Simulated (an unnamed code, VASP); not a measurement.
# La2O3: VASP beside the unnamed code

Wanted: the spread between two codes on one cell, functional and k mesh. The cell is taken from a series of runs on this material, whose earlier steps may have relaxed, scaled, displaced or heated it; both programs get it as it stands.

Method: plane waves, with VASP 6.6.1 beside it; LDA, in the unnamed code.

### 1. The starting structure

The structure is trigonal, space group P-3m1 (No. 164). Conventional cell: a = 3.846 Å, b = 3.846 Å, c = 6.189 Å, α = 90.00°, β = 90.00°, γ = 120.00°. Nearest to O lie 4 La at 2.32 to 2.45 Å. Nearest to O lie 6 La at 2.70 Å. La has 7 O at 2.32 to 2.70 Å nearest. Farther neighbours and most contacts between anions are not listed.

Coordinates:

```
O La
1.0
     3.84605    0.00000    0.00000
    -1.92303    3.33078    0.00000
     0.00000    0.00000    6.18875
O La
3 2
Direct
  0.66667 0.33333 0.35747
  0.33333 0.66667 0.64253
  0.00000 0.00000 0.00000
  0.66667 0.33333 0.75304
  0.33333 0.66667 0.24696
```

### 2. VASP: zone-centre phonons, LDA

Second derivatives magnify differences that forces hide, and they need a tight electronic threshold.

Lines of VASP's logs that name or quote its potential files are left out.

Input file INCAR:

```
SYSTEM = La2O3
PREC = Accurate
ENCUT = 600
EDIFF = 1E-08
NELM = 200
ISMEAR = 0
SIGMA = 0.01
LREAL = .FALSE.
ALGO = Normal
GGA = CA
NBANDS = 26
LASPH = .TRUE.
LORBIT = 11
LWAVE = .FALSE.
LCHARG = .FALSE.
ISIF = 2
IBRION = 8
LEPSILON = .TRUE.
GGA_COMPAT = .FALSE.
EFERMI = MIDGAP
LMAXMIX = 6
KPAR = 2
```

Input file POSCAR:

```
La2O3
1.0
    3.8460520086      0.0000000000      0.0000000000
   -1.9230260043      3.3307787437      0.0000000000
    0.0000000000      0.0000000000      6.1887537829
O La
3 2
Direct
    0.6666666767      0.3333333233      0.3574695898
    0.3333333233      0.6666666767      0.6425304102
    0.0000000000      0.0000000000      0.0000000000
    0.6666666648      0.3333333352      0.7530410342
    0.3333333352      0.6666666648      0.2469589658
```

Input file KPOINTS:

```
Automatic mesh
0
Gamma
9 9 4
0 0 0
```

PAW data sets: O and La (LDA family, release 64).

On the command line:

```
$ mpirun -np 2 vasp_std
```

Numbers of over 12 decimals in the logs are rounded to 6 here.

The log of the run:

```text
[banner, memory and clock lines left out]
running    2 mpi-ranks, on    1 nodes
 distrk:  each k-point on    1 cores,    2 groups
 distr:  one band on    1 cores,    1 groups

 POSCAR found type information on POSCAR O La
 POSCAR found :  2 types and       5 ions
 LDA part: xc-table for (Slater(with rela. corr.)+CA(PZ))
 , standard interpolation
 POSCAR, INCAR and KPOINTS ok, starting setup
 FFT: planning ... GRIDC
 FFT: planning ... GRID_SOFT
 FFT: planning ... GRID
 WAVECAR not read
 entering main loop
       N       E                     dE             d eps       ncg     rms          rms(c)
DAV:   1     0.473301222815E+03    0.47330E+03   -0.17109E+04  2380   0.267E+03
DAV:   2     0.820506823162E+02   -0.39125E+03   -0.38000E+03  3132   0.383E+02
DAV:   3    -0.350367016242E+02   -0.11709E+03   -0.11420E+03  3862   0.209E+02
DAV:   4    -0.505140220222E+02   -0.15477E+02   -0.15451E+02  3854   0.803E+01
DAV:   5    -0.515037139109E+02   -0.98969E+00   -0.98914E+00  3832   0.232E+01    0.149E+01
DAV:   6    -0.461127614959E+02    0.53910E+01   -0.49157E+01  3568   0.413E+01    0.782E+00
DAV:   7    -0.459676818649E+02    0.14508E+00   -0.56127E+00  4344   0.228E+01    0.359E+00
DAV:   8    -0.458876499203E+02    0.80032E-01   -0.60443E-01  3856   0.628E+00    0.128E+00
DAV:   9    -0.458685805651E+02    0.19069E-01   -0.84563E-02  3944   0.231E+00    0.369E-01
DAV:  10    -0.458693421775E+02   -0.76161E-03   -0.27491E-02  3792   0.116E+00    0.182E-01
DAV:  11    -0.458695613074E+02   -0.21913E-03   -0.80333E-03  4144   0.669E-01    0.121E-01
DAV:  12    -0.458694084068E+02    0.15290E-03   -0.23407E-03  3800   0.306E-01    0.366E-02
DAV:  13    -0.458694357588E+02   -0.27352E-04   -0.70307E-04  3936   0.179E-01    0.322E-02
DAV:  14    -0.458694173671E+02    0.18392E-04   -0.15102E-04  3976   0.107E-01    0.386E-03
DAV:  15    -0.458694182680E+02   -0.90086E-06   -0.82892E-06  3448   0.231E-02    0.249E-03
DAV:  16    -0.458694183296E+02   -0.61596E-07   -0.97695E-07  4368   0.825E-03    0.136E-03
DAV:  17    -0.458694183354E+02   -0.58135E-08   -0.14341E-07  3696   0.287E-03    0.694E-04
DAV:  18    -0.458694183265E+02    0.88526E-08   -0.52067E-08  2536   0.177E-03
   1 F= -.45869418E+02 E0= -.45869418E+02  d E =0.000000E+00
 Linear response reoptimize wavefunctions to high precision
DAV:   1    -0.458694183279E+02   -0.13915E-08   -0.20702E-08  3448   0.145E-03
DAV:   2    -0.458694183280E+02   -0.89130E-10   -0.11288E-09  2200   0.429E-04
DAV:   3    -0.458694183281E+02   -0.34106E-10   -0.52846E-10  2152   0.391E-04
 Linear response G [H, r] |phi>, progress :
  Direction:   1
       N       E                     dE             d eps       ncg     rms
RMM:   1    -0.161810095594E+03   -0.16181E+03    0.56776E+02  3657   0.301E+02
RMM:   2    -0.126446803306E+03    0.35363E+02   -0.11156E+02  3738   0.106E+02
RMM:   3    -0.137715972376E+03   -0.11269E+02   -0.89947E+01  5230   0.376E+01
RMM:   4    -0.139678594946E+03   -0.19626E+01   -0.10941E+01  5670   0.151E+01
RMM:   5    -0.140395682385E+03   -0.71709E+00   -0.36631E+00  5817   0.733E+00
RMM:   6    -0.140665222837E+03   -0.26954E+00   -0.10923E+00  5806   0.434E+00
RMM:   7    -0.140746865367E+03   -0.81643E-01   -0.41038E-01  5720   0.249E+00
RMM:   8    -0.140777924878E+03   -0.31060E-01   -0.15423E-01  5563   0.161E+00
RMM:   9    -0.140790364612E+03   -0.12440E-01   -0.72069E-02  5454   0.102E+00
RMM:  10    -0.140794860288E+03   -0.44957E-02   -0.28412E-02  5335   0.708E-01
RMM:  11    -0.140796944564E+03   -0.20843E-02   -0.15085E-02  5154   0.507E-01
RMM:  12    -0.140797712811E+03   -0.76825E-03   -0.10027E-02  5090   0.386E-01
RMM:  13    -0.140798053326E+03   -0.34052E-03   -0.25669E-03  4891   0.314E-01
RMM:  14    -0.140798224883E+03   -0.17156E-03   -0.35745E-04  4948   0.269E-01
RMM:  15    -0.140798323823E+03   -0.98940E-04   -0.19733E-03  4954   0.247E-01
RMM:  16    -0.140798337521E+03   -0.13698E-04   -0.12841E-03  4940   0.235E-01
RMM:  17    -0.140798378709E+03   -0.41188E-04   -0.99966E-04  4947   0.225E-01
RMM:  18    -0.140798404622E+03   -0.25912E-04   -0.55213E-04  4943   0.220E-01
RMM:  19    -0.140798395398E+03    0.92234E-05   -0.63569E-04  4962   0.216E-01
 Linear response G [H, r] |phi>, progress :
  Direction:   2
       N       E                     dE             d eps       ncg     rms
RMM:   1    -0.157015979845E+03   -0.15702E+03    0.60806E+02  3622   0.300E+02
RMM:   2    -0.126257219680E+03    0.30759E+02   -0.11681E+02  3808   0.104E+02
RMM:   3    -0.137699770932E+03   -0.11443E+02   -0.90875E+01  5262   0.369E+01
RMM:   4    -0.139569595226E+03   -0.18698E+01   -0.10868E+01  5694   0.150E+01
RMM:   5    -0.140309398331E+03   -0.73980E+00   -0.32369E+00  5902   0.716E+00
RMM:   6    -0.140537250021E+03   -0.22785E+00   -0.10225E+00  5806   0.421E+00
RMM:   7    -0.140615373524E+03   -0.78124E-01   -0.38564E-01  5819   0.246E+00
RMM:   8    -0.140644848203E+03   -0.29475E-01   -0.13820E-01  5541   0.161E+00
[...]
RMM:  15    -0.359682790819E+00    0.28723E-07   -0.20048E-06 11781   0.355E-03    0.117E-05
RMM:  16    -0.359682946702E+00   -0.15588E-06   -0.17053E-06 11481   0.348E-03    0.208E-05
RMM:  17    -0.359682954777E+00   -0.80748E-08   -0.16374E-06 11660   0.337E-03    0.328E-05
[...]
RMM:   7    -0.370221367996E+00   -0.23473E-04   -0.37849E-05  5212   0.262E-02    0.348E-03
RMM:   8    -0.370215320135E+00    0.60479E-05   -0.16461E-06  5336   0.159E-02    0.626E-04
RMM:   9    -0.370225398018E+00   -0.10078E-04    0.21519E-06  5425   0.958E-03    0.651E-04
RMM:  10    -0.370224605010E+00    0.79301E-06    0.41418E-06  5370   0.663E-03    0.433E-04
RMM:  11    -0.370224744893E+00   -0.13988E-06    0.32393E-06  5278   0.493E-03    0.165E-04
RMM:  12    -0.370222976232E+00    0.17687E-05    0.26824E-06  5129   0.418E-03    0.181E-04
RMM:  13    -0.370223335442E+00   -0.35921E-06    0.18271E-06  5143   0.338E-03    0.616E-05
RMM:  14    -0.370223116379E+00    0.21906E-06    0.15640E-06  5091   0.315E-03    0.322E-05
[...]
RMM:  22    -0.370223146331E+00   -0.29488E-07    0.22605E-07  5038   0.266E-03    0.256E-05
RMM:  23    -0.370223153183E+00   -0.68513E-08    0.14863E-07  5047   0.267E-03    0.240E-05
RMM:  24    -0.370223147505E+00    0.56772E-08    0.19349E-07  5070   0.267E-03    0.186E-05
RMM:  25    -0.370223149319E+00   -0.18138E-08    0.11582E-07  5065   0.267E-03    0.152E-05
RMM:  26    -0.370223149139E+00    0.18042E-09    0.21900E-07  5073   0.268E-03    0.188E-05
RMM:  27    -0.370223148801E+00    0.33758E-09    0.11988E-07  5092   0.268E-03    0.208E-05
RMM:  28    -0.370223154919E+00   -0.61174E-08    0.19472E-07  5087   0.268E-03    0.211E-05
RMM:  29    -0.370223156061E+00   -0.11422E-08    0.13081E-07  5112   0.269E-03    0.217E-05
 first order change of Fermi-energy   0.74779E-05
 force on displaced ion       3 direction 3 :  -0.000   0.000  -5.611
 Born effective charge ion    3 direction 3 :   0.000   0.000  -2.641
 Linear response progress:
  Degree of freedom:   5/  6
       N       E                     dE             d eps       ncg     rms          rms(c)
RMM:   1    -0.217517945671E+00   -0.21752E+00   -0.16803E+00 12219   0.419E+01
RMM:   2    -0.243714279665E+00   -0.26196E-01   -0.83383E-02 14172   0.266E+00    0.154E-01
RMM:   3    -0.248434490642E+00   -0.47202E-02   -0.33522E-02 20158   0.862E-01    0.105E-01
RMM:   4    -0.249331497828E+00   -0.89701E-03   -0.55290E-03 22107   0.337E-01    0.804E-02
RMM:   5    -0.250602376329E+00   -0.12709E-02   -0.17389E-03 20851   0.238E-01    0.154E-02
RMM:   6    -0.250841178073E+00   -0.23880E-03   -0.10035E-03 23409   0.124E-01    0.109E-02
RMM:   7    -0.250855583883E+00   -0.14406E-04   -0.46808E-04 22799   0.811E-02    0.956E-03
RMM:   8    -0.250977443420E+00   -0.12186E-03   -0.37063E-04 23058   0.508E-02    0.377E-03
RMM:   9    -0.251033274982E+00   -0.55832E-04   -0.42467E-04 22060   0.370E-02    0.356E-03
RMM:  10    -0.251080200423E+00   -0.46925E-04   -0.43742E-04 22592   0.267E-02    0.212E-03
RMM:  11    -0.251119275940E+00   -0.39076E-04   -0.36993E-04 21362   0.214E-02    0.620E-04
RMM:  12    -0.251113532575E+00    0.57434E-05   -0.32049E-04 21902   0.159E-02    0.413E-04
RMM:  13    -0.251126016054E+00   -0.12483E-04   -0.27279E-04 20763   0.137E-02    0.209E-04
RMM:  14    -0.251129235329E+00   -0.32193E-05   -0.23807E-04 21251   0.112E-02    0.133E-04
[...]
RMM:  21    -0.251138168544E+00   -0.74484E-07   -0.83576E-05 19777   0.698E-03    0.304E-04
RMM:  22    -0.251138227749E+00   -0.59205E-07   -0.72664E-05 19755   0.680E-03    0.367E-04
RMM:  23    -0.251138281853E+00   -0.54104E-07   -0.64112E-05 19648   0.670E-03    0.419E-04
RMM:  24    -0.251138355236E+00   -0.73383E-07   -0.55679E-05 19551   0.663E-03    0.459E-04
RMM:  25    -0.251138479120E+00   -0.12388E-06   -0.49401E-05 19529   0.657E-03    0.490E-04
RMM:  26    -0.251138475200E+00    0.39200E-08   -0.43782E-05 19490   0.653E-03    0.523E-04
RMM:  27    -0.251138481309E+00   -0.61091E-08   -0.38884E-05 19451   0.652E-03    0.552E-04
RMM:  28    -0.251138501177E+00   -0.19868E-07   -0.34862E-05 19532   0.650E-03    0.574E-04
 first order change of Fermi-energy  -0.23415E-05
 force on displaced ion       4 direction 1 :  -6.758   0.002   0.009
 Born effective charge ion    4 direction 1 :   4.237   0.000  -0.000
 Linear response progress:
  Degree of freedom:   6/  6
       N       E                     dE             d eps       ncg     rms          rms(c)
RMM:   1    -0.279206865731E+00   -0.27921E+00   -0.14069E+00  3140   0.392E+01
RMM:   2    -0.305574656420E+00   -0.26368E-01   -0.89476E-02  3624   0.277E+00    0.147E-01
RMM:   3    -0.310849891228E+00   -0.52752E-02   -0.36013E-02  4872   0.920E-01    0.117E-01
RMM:   4    -0.311911740379E+00   -0.10618E-02   -0.61786E-03  5466   0.354E-01    0.916E-02
RMM:   5    -0.312987292246E+00   -0.10756E-02   -0.23754E-03  4691   0.303E-01    0.315E-02
RMM:   6    -0.313286237626E+00   -0.29895E-03   -0.12730E-03  5841   0.135E-01    0.183E-02
RMM:   7    -0.313509534903E+00   -0.22330E-03   -0.39599E-04  5771   0.880E-02    0.133E-02
RMM:   8    -0.313563789376E+00   -0.54254E-04   -0.17066E-04  5753   0.564E-02    0.102E-02
RMM:   9    -0.313647980342E+00   -0.84191E-04   -0.11100E-04  5693   0.366E-02    0.632E-03
RMM:  10    -0.313720439406E+00   -0.72459E-04   -0.53898E-05  5337   0.336E-02    0.294E-03
RMM:  11    -0.313718387472E+00    0.20519E-05   -0.27576E-05  5463   0.205E-02    0.145E-03
RMM:  12    -0.313730537782E+00   -0.12150E-04    0.13321E-06  5621   0.142E-02    0.110E-03
RMM:  13    -0.313743002275E+00   -0.12464E-04    0.84557E-07  5275   0.118E-02    0.579E-04
RMM:  14    -0.313743025158E+00   -0.22883E-07    0.27787E-06  5258   0.982E-03    0.707E-04
[...]
RMM:  22    -0.313753165335E+00   -0.45664E-06    0.26890E-06  5003   0.657E-03    0.865E-05
RMM:  23    -0.313753519111E+00   -0.35378E-06    0.41455E-06  5046   0.655E-03    0.581E-05
RMM:  24    -0.313753742097E+00   -0.22299E-06    0.22048E-06  5003   0.654E-03    0.714E-05
RMM:  25    -0.313753604566E+00    0.13753E-06    0.40929E-06  5024   0.653E-03    0.846E-05
RMM:  26    -0.313754025845E+00   -0.42128E-06    0.32278E-06  5032   0.654E-03    0.628E-05
RMM:  27    -0.313754046336E+00   -0.20492E-07    0.31699E-06  5032   0.656E-03    0.700E-05
RMM:  28    -0.313754153141E+00   -0.10680E-06    0.34626E-06  5029   0.658E-03    0.618E-05
RMM:  29    -0.313754219902E+00   -0.66761E-07    0.31950E-06  5049   0.660E-03    0.639E-05
 first order change of Fermi-energy  -0.18285E+00
 force on displaced ion       4 direction 3 :   0.000  -0.000 -12.702
 Born effective charge ion    4 direction 3 :   0.000   0.000   3.797
 Born effective charges drift removed
 Linear response finished
```

(Continued in part 2 of 3.)

[Lines on the potential files, build, host, timing and source positions are cut from VASP's logs without a mark.]

[Logs are printed without paths, hosts, clocks, repeated set-up lines and the standing remarks that a program may print on its own settings, such as how far it seeks lower states.]

[Hosts, paths, dates, database ids (printed as entryN), source tags and the programs' standing remarks are cut or masked in the printed files.]

[VASP runs that did not converge can be left out without a line of their own.]
